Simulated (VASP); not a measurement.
# YTiGe (P4/nmm) in VASP: further runs

The runs below take YTiGe through single point, with PBEsol.

Program: VASP 6.6.1. These are calculated values, not measurements. Logs are shortened: lines on timing, memory, paths and dates and some standing lists are left out, and cuts for length are marked.

## (1) The cell of the first run

It takes space group P4/nmm (No. 129, tetragonal). Conventional cell: a = 4.049 Å, b = 4.049 Å, c = 7.630 Å, α = 90.00°, β = 90.00°, γ = 90.00°. Within 4.1 Å of Y (site symmetry 4mm) lie 5 Ge at 2.94 to 3.06 Å and 4 Ti at 3.30 Å and 8 Y at 3.74 to 4.05 Å. Within 3.7 Å of Ti (site symmetry -4m2) lie 4 Ge at 2.82 Å and 4 Ti at 2.86 Å and 4 Y at 3.30 Å. Within 3.7 Å of Ge (site symmetry 4mm) lie 4 Ti at 2.82 Å and 5 Y at 2.94 to 3.06 Å.

## (2) Single point, PBEsol

Contents of INCAR:

```
PREC = Accurate
ENCUT = 500
EDIFF = 1E-6
ISMEAR = 0
SIGMA = 0.1
LREAL = False
LASPH = True
NELM = 120
ALGO = Normal
ISIF = 2
LWAVE = False
LCHARG = False
GGA = PS
NBANDS = 46
GGA_COMPAT = False
```

Contents of KPOINTS:

```
regular mesh
0
Gamma
  4 4 4
```

Contents of POSCAR:

```
YTiGe
1.0
    4.0490000000      0.0000000000      0.0000000000
    0.0000000000      4.0490000000      0.0000000000
    0.0000000000      0.0000000000      7.6300000000
Y Ti Ge
2 2 2
Direct
    0.5000000000      0.0000000000      0.6580000000
    0.0000000000      0.5000000000      0.3420000000
    0.0000000000      0.0000000000      0.0000000000
    0.5000000000      0.5000000000      0.0000000000
    0.5000000000      0.0000000000      0.2570000000
    0.0000000000      0.5000000000      0.7430000000
```

Potentials or basis: VASP PAW PBE potentials, release 64 (Y_sv, Ti_sv, Ge_d).

Run with:

```sh
> cat potpaw_PBE.64/Y_sv/POTCAR potpaw_PBE.64/Ti_sv/POTCAR potpaw_PBE.64/Ge_d/POTCAR > POTCAR
> mpirun -np 1 vasp_std > vasp.out
```

OUTCAR:

```text
PREC = Accurate
   ENCUT = 500
   EDIFF = 1E-6
   ISMEAR = 0
   LREAL = False
   LASPH = True
   NELM = 120
   ISIF = 2
   GGA = PS

 ion  position               nearest neighbor table
   1  0.500  0.000  0.658-   6 2.94   6 2.94   6 2.94   6 2.94   5 3.06   3 3.30   3 3.30   4 3.30
                             4 3.30   2 3.74   2 3.74   2 3.74   2 3.74
   2  0.000  0.500  0.342-   5 2.94   5 2.94   5 2.94   5 2.94   6 3.06   3 3.30   4 3.30   4 3.30
                             3 3.30   1 3.74   1 3.74   1 3.74   1 3.74
   3  0.000  0.000  0.000-   5 2.82   6 2.82   6 2.82   5 2.82   4 2.86   4 2.86   4 2.86   4 2.86
                             1 3.30   2 3.30   2 3.30   1 3.30
   4  0.500  0.500  0.000-   5 2.82   6 2.82   5 2.82   6 2.82   3 2.86   3 2.86   3 2.86   3 2.86
                             2 3.30   1 3.30   2 3.30   1 3.30
   5  0.500  0.000  0.257-   3 2.82   4 2.82   4 2.82   3 2.82   2 2.94   2 2.94   2 2.94   2 2.94
                             1 3.06
   6  0.000  0.500  0.743-   3 2.82   4 2.82   3 2.82   4 2.82   1 2.94   1 2.94   1 2.94   1 2.94
                             2 3.06

  LATTYP: Found a simple tetragonal cell.
 ALAT       =     4.0490000000
 C/A-ratio  =     1.8844159052

  Lattice vectors:

 A1 = (   4.0490000000,   0.0000000000,   0.0000000000)
 A2 = (   0.0000000000,   4.0490000000,   0.0000000000)
 A3 = (   0.0000000000,   0.0000000000,   7.6300000000)

Analysis of symmetry for initial positions (statically):
=====================================================================
 Subroutine PRICEL returns:
 Original cell was already a primitive cell.

 Routine SETGRP: Setting up the symmetry group for a
 simple tetragonal supercell.

 Subroutine GETGRP returns: Found 16 space group operations
 (whereof  8 operations were pure point group operations)
 out of a pool of 16 trial point group operations.

The static configuration has the point symmetry D_2d.
 The point group associated with its full space group is D_4h.

Analysis of symmetry for dynamics (positions and initial velocities):
=====================================================================
 Subroutine PRICEL returns:
 Original cell was already a primitive cell.

 Routine SETGRP: Setting up the symmetry group for a
 simple tetragonal supercell.

 Subroutine GETGRP returns: Found 16 space group operations
 (whereof  8 operations were pure point group operations)
 out of a pool of 16 trial point group operations.

The dynamic configuration has the point symmetry D_2d.
 The point group associated with its full space group is D_4h.

 Subroutine INISYM returns: Found 16 space group operations
[... 103 lines left out ...]
   NFREE  =      0    steps in history (QN), initial steepest desc. (CG)
   ISIF   =      2    stress and relaxation
   ISYM   =      2    0-nonsym 1-usesym 2-fastsym
   POTIM  = 0.5000    time-step for ionic-motion
   TEBEG  =    0.0;   TEEND  =   0.0 temperature during run
   PSTRESS=    0.0 pullay stress
   NELECT =      74.0000    total number of electrons
   NUPDOWN=      -1.0000    fix difference up-down
   EMIN   =  10.00;   EMAX   =-10.00  energy-range for DOS
   EFERMI =   0.00;   METHOD = LEGACY
   ISMEAR =     0;   SIGMA  =   0.10  broadening in eV -4-tet -1-fermi 0-gaus
   EFERMI_NEDOS =   21; number of points for ismear=-14 and -15
   IALGO  =     38    algorithm
   IMIX   =      4    mixing-type and parameters
     AMIX     =   0.40;   BMIX     =  1.00
     AMIX_MAG =   1.60;   BMIX_MAG =  1.00
  volume/ion in A,a.u.               =      20.85       140.69
  Fermi-wavevector in a.u.,A,eV,Ry     =   1.374291  2.597033 25.696994  1.888676
  Thomas-Fermi vector in A             =   2.499731
   LORBIT       =      0    0 simple, 1 ext, 2 COOP (PROOUT), +10 PAW based schemes
   GGA     = PS    functional components
   LHFCALC =     F    Hartree Fock is set to
   AEXX    =    0.0000 exact exchange contribution
   IVDW    =     0    specifies the selected vdW correction
   LEPSILON=     F    determine dielectric tensor
   LRPA    =     F    only Hartree local field effects (RPA)
 non-spin polarized calculation
 Gauss-broadening in eV      SIGMA  =   0.10
  energy-cutoff  :      500.00
  volume of cell :      125.09
 maximum number of plane-waves:      3220
 NGX is ok and might be reduce to    30
   NGX = 15   NGY = 15   NGZ = 27

 number of electron      73.9999961 magnetization

 Free energy of the ion-electron system (eV)
  ---------------------------------------------------
  ext. energy  EPLUGINS =         0.00000000
  ---------------------------------------------------
  free energy    TOTEN  =       -44.60873272 eV

  energy without entropy =      -44.55372992  energy(sigma->0) =      -44.58123132

 E-fermi :   5.6533     XC(G=0): -11.0211

 val. band max:        5.6520928899   @ k =   0.5000   0.2500   0.2500
 cond. band min:       5.6549038661   @ k =   0.2500   0.2500   0.5000
 fundamental gap:      0.0028109761
 Fermi energy:         5.6533068641

 k-point     1 :       0.0000    0.0000    0.0000
  band No.  band energies     occupation
      1     -50.7910      2.00000
      2     -50.6933      2.00000
      3     -36.3474      2.00000
      4     -36.3204      2.00000
      5     -27.2465      2.00000
      6     -27.2465      2.00000
[... 871 lines left out ...]
     45       9.1107      0.00000
     46       9.1107      0.00000

------------------------ aborting loop because EDIFF is reached ----------------------------------------

  FORCE on cell =-STRESS in cart. coord.  units (eV):
  Direction    XX          YY          ZZ          XY          YZ          ZX
  --------------------------------------------------------------------------------------
  -------------------------------------------------------------------------------------
  Total       -2.3610654     -2.3610654     -2.0344235      0.0000000      0.0000000      0.0000000
  in kB      -30.2411644    -30.2411644    -26.0574466      0.0000000      0.0000000      0.0000000
  external PRESSURE =     -28.8465918 kB  Pullay stress =       0.0000000 kB

 VOLUME and BASIS-vectors are now :
 -----------------------------------------------------------------------------
  energy-cutoff  :      500.00
  volume of cell :      125.09
      direct lattice vectors                 reciprocal lattice vectors
     4.049000000  0.000000000  0.000000000     0.246974562  0.000000000  0.000000000
     0.000000000  4.049000000  0.000000000     0.000000000  0.246974562  0.000000000
     0.000000000  0.000000000  7.630000000     0.000000000  0.000000000  0.131061599

 POSITION                                       TOTAL-FORCE (eV/Angst)
 -----------------------------------------------------------------------------------
      2.02450      0.00000      5.02054         0.000000     -0.000000      0.035598
      0.00000      2.02450      2.60946         0.000000      0.000000     -0.035598
      0.00000      0.00000      0.00000         0.000000      0.000000      0.000000
      2.02450      2.02450      0.00000         0.000000     -0.000000      0.000000
      2.02450      0.00000      1.96091         0.000000      0.000000     -0.697510
      0.00000      2.02450      5.66909        -0.000000     -0.000000      0.697510
 -----------------------------------------------------------------------------------
    total drift:                                0.000000      0.000000     -0.000000

  FREE ENERGIE OF THE ION-ELECTRON SYSTEM (eV)
  ---------------------------------------------------
  free  energy   TOTEN  =       -44.6087327193 eV

  energy  without entropy=      -44.5537299170  energy(sigma->0) =      -44.58123132
```

OSZICAR:

```text
N       E                     dE             d eps       ncg     rms          rms(c)
DAV:   1     0.876735232720E+03    0.87674E+03   -0.34518E+04  2034   0.305E+03
DAV:   2     0.106529828847E+03   -0.77021E+03   -0.74938E+03  1656   0.862E+02
DAV:   3    -0.331983258184E+02   -0.13973E+03   -0.13651E+03  2114   0.229E+02
DAV:   4    -0.489292471084E+02   -0.15731E+02   -0.15529E+02  2584   0.724E+01
DAV:   5    -0.496840754625E+02   -0.75483E+00   -0.75349E+00  2352   0.143E+01    0.494E+01
DAV:   6    -0.487183787565E+02    0.96570E+00   -0.67112E+01  2380   0.303E+01    0.190E+01
DAV:   7    -0.484513596614E+02    0.26702E+00   -0.46106E+01  2262   0.317E+01    0.317E+01
DAV:   8    -0.452212255445E+02    0.32301E+01   -0.10302E+01  2152   0.133E+01    0.156E+01
DAV:   9    -0.447190997754E+02    0.50213E+00   -0.83796E+00  2458   0.857E+00    0.407E+00
DAV:  10    -0.446594895893E+02    0.59610E-01   -0.18120E+00  2282   0.452E+00    0.284E+00
DAV:  11    -0.446117458307E+02    0.47744E-01   -0.45916E-01  2274   0.195E+00    0.729E-01
DAV:  12    -0.446093058798E+02    0.24400E-02   -0.29193E-02  2340   0.742E-01    0.564E-01
DAV:  13    -0.446087154511E+02    0.59043E-03   -0.44617E-03  2274   0.462E-01    0.106E-01
DAV:  14    -0.446087262875E+02   -0.10836E-04   -0.29150E-04  2292   0.966E-02    0.484E-02
DAV:  15    -0.446087363015E+02   -0.10014E-04   -0.70528E-05  2386   0.506E-02    0.276E-02
DAV:  16    -0.446087336829E+02    0.26185E-05   -0.22564E-05  2060   0.272E-02    0.844E-03
DAV:  17    -0.446087327193E+02    0.96364E-06   -0.28262E-06  1402   0.717E-03
   1 F= -.44608733E+02 E0= -.44581231E+02  d E =-.550028E-01
```

stdout:

```text
POSCAR found type information on POSCAR Y TiGe
 POSCAR found :  3 types and       6 ions
 scaLAPACK will be used
 -----------------------------------------------------------------------------
|                                                                             |
|                                                                             |
|     You enforced a specific xc type in the INCAR file but a different       |
|     I HOPE YOU KNOW WHAT YOU ARE DOING!                                     |
|                                                                             |
 -----------------------------------------------------------------------------

 LDA part: xc-table for (Slater+PW92), standard interpolation
 POSCAR, INCAR and KPOINTS ok, starting setup
 FFT: planning ... GRIDC
 FFT: planning ... GRID_SOFT
 FFT: planning ... GRID
 WAVECAR not read
 entering main loop
```

Run time: 2.5 min. Hardware: 1 thread of Intel Xeon (Emerald Rapids), shared host; peak memory 0.28 GiB.

What came out:

```yaml
Free_energy: -44.6087 eV
Pressure: -2.9 GPa
Largest_force: 0.698 eV/Å
Band_gap_on_the_k_mesh: zero (bands 37 and 38 overlap by 0.88 eV)
```

Forces on the atoms (eV/Å):
```
Y    0.000  0.000  0.036
Y    0.000  0.000 -0.036
Ti   0.000  0.000  0.000
Ti   0.000  0.000  0.000
Ge   0.000  0.000 -0.698
Ge   0.000  0.000  0.698
```

Levels at points of the mesh, in eV from the Fermi level:
| k point | band 35 | band 36 | band 37 | band 38 | band 39 | band 40 |
| --- | --- | --- | --- | --- | --- | --- |
| (0.00, 0.00, 0.00) | -0.63 | -0.31 | 0.18 | 0.18 | 0.89 | 1.53 |
| (0.50, 0.00, 0.00) | -0.50 | -0.50 | 0.54 | 0.54 | 0.55 | 0.55 |
| (0.50, 0.50, 0.00) | -0.46 | -0.46 | -0.33 | -0.33 | 0.20 | 0.20 |
| (0.00, 0.00, 0.50) | -0.43 | -0.14 | -0.07 | -0.07 | 0.19 | 1.81 |
| (0.50, 0.00, 0.50) | -0.51 | -0.51 | 0.55 | 0.55 | 1.12 | 1.12 |
| (0.50, 0.50, 0.50) | -0.64 | -0.64 | -0.10 | -0.10 | 0.02 | 0.02 |

Caveat: the k points lie up to 0.39 Å⁻¹ apart, too coarse for converged energies and pressures of a metal; the PAW data sets were made with another functional, which shifts forces and pressure a little.

## (3) Single point, PBEsol

This run uses another cell than the first one, of 20.35 Å³/atom.

Contents of INCAR:

```
PREC     = Accurate       # precision mode
ENCUT    = 500            # plane-wave cutoff, eV
EDIFF    = 1E-6           # SCF threshold, eV
ISMEAR   = 0              # smearing method
SIGMA    = 0.1            # smearing width, eV
LREAL    = F              # projectors in reciprocal space
LASPH    = T              # aspherical terms in the spheres
NELM     = 120            # most SCF steps
ALGO     = Normal         # electronic algorithm
ISIF     = 2              # what is computed and relaxed
LWAVE    = F              # write WAVECAR
LCHARG   = F              # write CHGCAR
GGA      = PS             # functional
NBANDS   = 46             # bands
GGA_COMPAT= F
```

Contents of KPOINTS:

```
regular mesh
0
Gamma
  9 9 5
```

Contents of POSCAR:

```
YTiGe
1.0
    4.0107479600      0.0000000000      0.0000000000
    0.0000000000      4.0107479600      0.0000000000
    0.0000000000      0.0000000000      7.5902783719
Y Ti Ge
2 2 2
Direct
    0.5000000000      0.0000000000      0.6565224157
    0.0000000000      0.5000000000      0.3434775843
    0.0000000000      0.0000000000      0.0000000000
    0.5000000000      0.5000000000      0.0000000000
    0.5000000000      0.0000000000      0.2429898986
    0.0000000000      0.5000000000      0.7570101014
```

Potentials or basis: VASP PAW PBE potentials, release 64 (Y_sv, Ti_sv, Ge_d).

Run with:

```sh
> cat potpaw_PBE.64/Y_sv/POTCAR potpaw_PBE.64/Ti_sv/POTCAR potpaw_PBE.64/Ge_d/POTCAR > POTCAR
> mpirun -np 1 vasp_std > vasp.out
```

It took 5.2 min on 1 thread of Intel Xeon (Emerald Rapids), shared host; peak memory 0.38 GiB.

Results (log left out):

```yaml
Free_energy: -44.7603 eV
Pressure: -0.1 GPa
Largest_force: 0.006 eV/Å
Band_gap_on_the_k_mesh: zero (bands 37 and 38 overlap by 0.61 eV)
```

Forces in eV/Å, atoms in the order of the input:
```
Y    0.000  0.000  0.006
Y    0.000  0.000 -0.006
Ti   0.000  0.000  0.000
Ti   0.000  0.000  0.000
Ge   0.000  0.000  0.002
Ge   0.000  0.000 -0.002
```

Stress tensor (GPa, compression positive):
```
-0.07  0.00  0.00
 0.00 -0.07  0.00
 0.00  0.00 -0.16
```

Levels at points of the mesh, in eV from the Fermi level:
| k point | band 35 | band 36 | band 37 | band 38 | band 39 | band 40 |
| --- | --- | --- | --- | --- | --- | --- |
| (0.00, 0.00, 0.00) | -0.71 | -0.25 | 0.06 | 0.06 | 0.89 | 1.58 |

Caveat: the PAW data sets were made with another functional, which shifts forces and pressure a little.
